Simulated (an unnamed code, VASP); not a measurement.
# Sn: VASP beside the unnamed code, part 3 of 3

Aim: how closely do two programs agree when they are given the same cell, functional and k mesh? The structure shown is the end of the unnamed-code relaxation below.

VASP 6.6.1 and the unnamed code.

So far: Set-up; the unnamed code: relaxation, r2SCAN; VASP: single point, r2SCAN.

## Step 3: VASP: single point, r2SCAN (continued)

Level of this step: r2SCAN; plane waves and PAW (Sn_d) (VASP).

Numbers of over 12 decimals in the logs are rounded to 6 here.

OUTCAR, selected parts (step 3):

```text
ion  position               nearest neighbor table
   1  0.501  0.501  0.499-   2 2.84   2 2.84   2 2.85   2 2.85
   2  0.749  0.749  0.751-   1 2.84   1 2.84   1 2.85   1 2.85

  LATTYP: Found a body centered orthorhombic cell.
 ALAT       =     4.6432830630
 B/A-ratio  =     1.0101959426
 C/A-ratio  =     1.4081360513

 Subroutine GETGRP returns: Found  4 space group operations
 (whereof  2 operations were pure point group operations)

The static configuration has the point symmetry C_1h.
 The point group associated with its full space group is C_2h.

   k-points           NKPTS =   1728   k-points in BZ     NKDIM =   1728   number of bands    NBANDS=     20

   dimension x,y,z NGX =    36 NGY =   36 NGZ =   36
   dimension x,y,z NGXF=    72 NGYF=   72 NGZF=   72

   ENCUT  =  550.0 eV  40.42 Ry    6.36 a.u.   8.88  8.88  8.97*2*pi/ulx,y,z

   NELECT =      28.0000    total number of electrons

 k-points in reciprocal lattice and weights: Points of the shifted mesh
   0.04166667  0.04166667  0.04166667       0.001
   0.04166667  0.04166667  0.12500000       0.001
   0.04166667  0.04166667  0.20833333       0.001
   0.04166667  0.04166667  0.29166667       0.001
   0.04166667  0.04166667  0.37500000       0.001
   0.04166667  0.04166667  0.45833333       0.001
   0.04166667  0.04166667  0.54166667       0.001
   0.04166667  0.04166667  0.62500000       0.001
   0.04166667  0.04166667  0.70833333       0.001
[...]
0.95833333  0.95833333  0.87500000       0.001
   0.95833333  0.95833333  0.95833333       0.001

 average (electrostatic) potential at core
       1-107.4092       2-107.4092

 E-fermi :   5.1925

 k-point     1 :       0.0417    0.0417    0.0417
  band No.  band energies     occupation
    ...
     10     -16.8063      2.00000
     11      -5.6869      2.00000
     12       4.1211      2.00000
     13       5.1192      2.00000
     14       5.1312      2.00000
     15       5.3920      0.00000
     16       7.3867      0.00000
     17       7.4184      0.00000
     18       7.4603      0.00000
     19      10.5968      0.00000
    ...

 k-point     2 :       0.0417    0.0417    0.1250
  band No.  band energies     occupation
    ...
     10     -16.7929      2.00000
     11      -5.5977      2.00000
     12       3.2007      2.00000
     13       4.7555      2.00000
     14       5.0572      2.00000
     15       5.8792      0.00000
     16       7.5577      0.00000
     17       7.6244      0.00000
     18       7.9083      0.00000
     19      11.0193      0.00000
    ...

 k-point     3 :       0.0417    0.0417    0.2083
  band No.  band energies     occupation
    ...
     10     -16.7817      2.00000
     11      -5.3772      2.00000
     12       1.9699      2.00000
     13       4.3769      2.00000
     14       4.7794      2.00000
     15       5.9329      0.00000
     16       7.9000      0.00000
     17       8.1099      0.00000
     18       8.8131      0.00000
     19      11.7103      0.00000
    ...

  Total       -0.1897361     -0.1897361     -0.0440072     -0.1499166     -0.0038729     -0.0038730
  in kB       -4.2693811     -4.2693811     -0.9902359     -3.3733745     -0.0871474     -0.0871486
  external PRESSURE =      -3.1763327 kB  Pullay stress =       0.0000000 kB

  energy-cutoff  :      550.00
  volume of cell :       71.20
      direct lattice vectors                 reciprocal lattice vectors
     0.016738154  3.300035094  3.269187139    -0.152285952  0.152285952  0.152943218
     3.300035094  0.016738154  3.269187139     0.152285952 -0.152285952  0.152943218
     3.316773248  3.316773248  0.000000000     0.150748925  0.150748925 -0.152943218

 POSITION                                       TOTAL-FORCE (eV/Angst)
 -----------------------------------------------------------------------------------
      3.31651      3.31651      3.27408        -0.000008     -0.000008     -0.000886
      4.97542      4.97542      4.89889         0.000008      0.000008      0.000886
 -----------------------------------------------------------------------------------
    total drift:                               -0.000000     -0.000000      0.000000

  FREE ENERGIE OF THE ION-ELECTRON SYSTEM (eV)
  ---------------------------------------------------
  free  energy   TOTEN  =       -49.4954868281 eV

  energy  without entropy=      -49.4954868281  energy(sigma->0) =      -49.49548683

 total charge
# of ion       s       p       d       tot
------------------------------------------
    1        1.130   1.237   9.960  12.327
    2        1.130   1.237   9.960  12.327
--------------------------------------------------
tot          2.259   2.474  19.920  24.653

[... 3 further parts left out ...]
```

The run ends at a pressure of -0.32 GPa, with forces up to 8.9e-4 eV/Å.

## Step 4: Side by side

Known differences besides the potentials themselves: VASP keeps PBE cores, the unnamed code makes them for the functional; the cutoff is 500 eV in the unnamed code and 550 eV in VASP; the unnamed code's pressure holds a Pulay correction, VASP's none. Total energies have different zeros and are not compared.

The two programs side by side:

```
              quantity  unnamed  VASP  difference
        pressure (GPa)   -0.22  -0.32       +0.10
gap on the k mesh (eV)   0.124  0.123      +0.002
```

A gap on the mesh is an upper bound, since the band edges may lie between its points.

## Step 5: Summary of results

```yaml
difference_in_gap_on_the_k_mesh_single_point_r2scan: 0.0019 eV
```

What this shows: The difference in gap on the k mesh is 0.0019 eV (single point, r2SCAN), within the 0.08 eV picked in this series as the mark of a large difference. How closely two codes agree says nothing of how well the functional describes the real material.

Run times and hardware (r2SCAN, Sn, 2 atoms, k-mesh 12×12×12), on shared hosts:

| program | run | cutoff | hardware | wall time |
| --- | --- | --- | --- | --- |
| VASP | SCF | 550 eV | 2 MPI ranks of Intel Xeon Platinum 8259CL at 2.50GHz (Skylake/Cascade Lake) | not given |
| unnamed code | cell relaxation | 500 eV | 4 threads of AMD EPYC 7B13 (Zen 3) | 77 s |

[Lines on the potential files, build, host, timing and source positions are cut from VASP's logs without a mark.]

[Logs are printed without paths, hosts, clocks, repeated set-up lines and the standing remarks that a program may print on its own settings, such as how far it seeks lower states.]

[Hosts, paths, dates, database ids (printed as entryN), source tags and the programs' standing remarks are cut or masked in the printed files.]

[VASP runs that did not converge can be left out without a line of their own.]
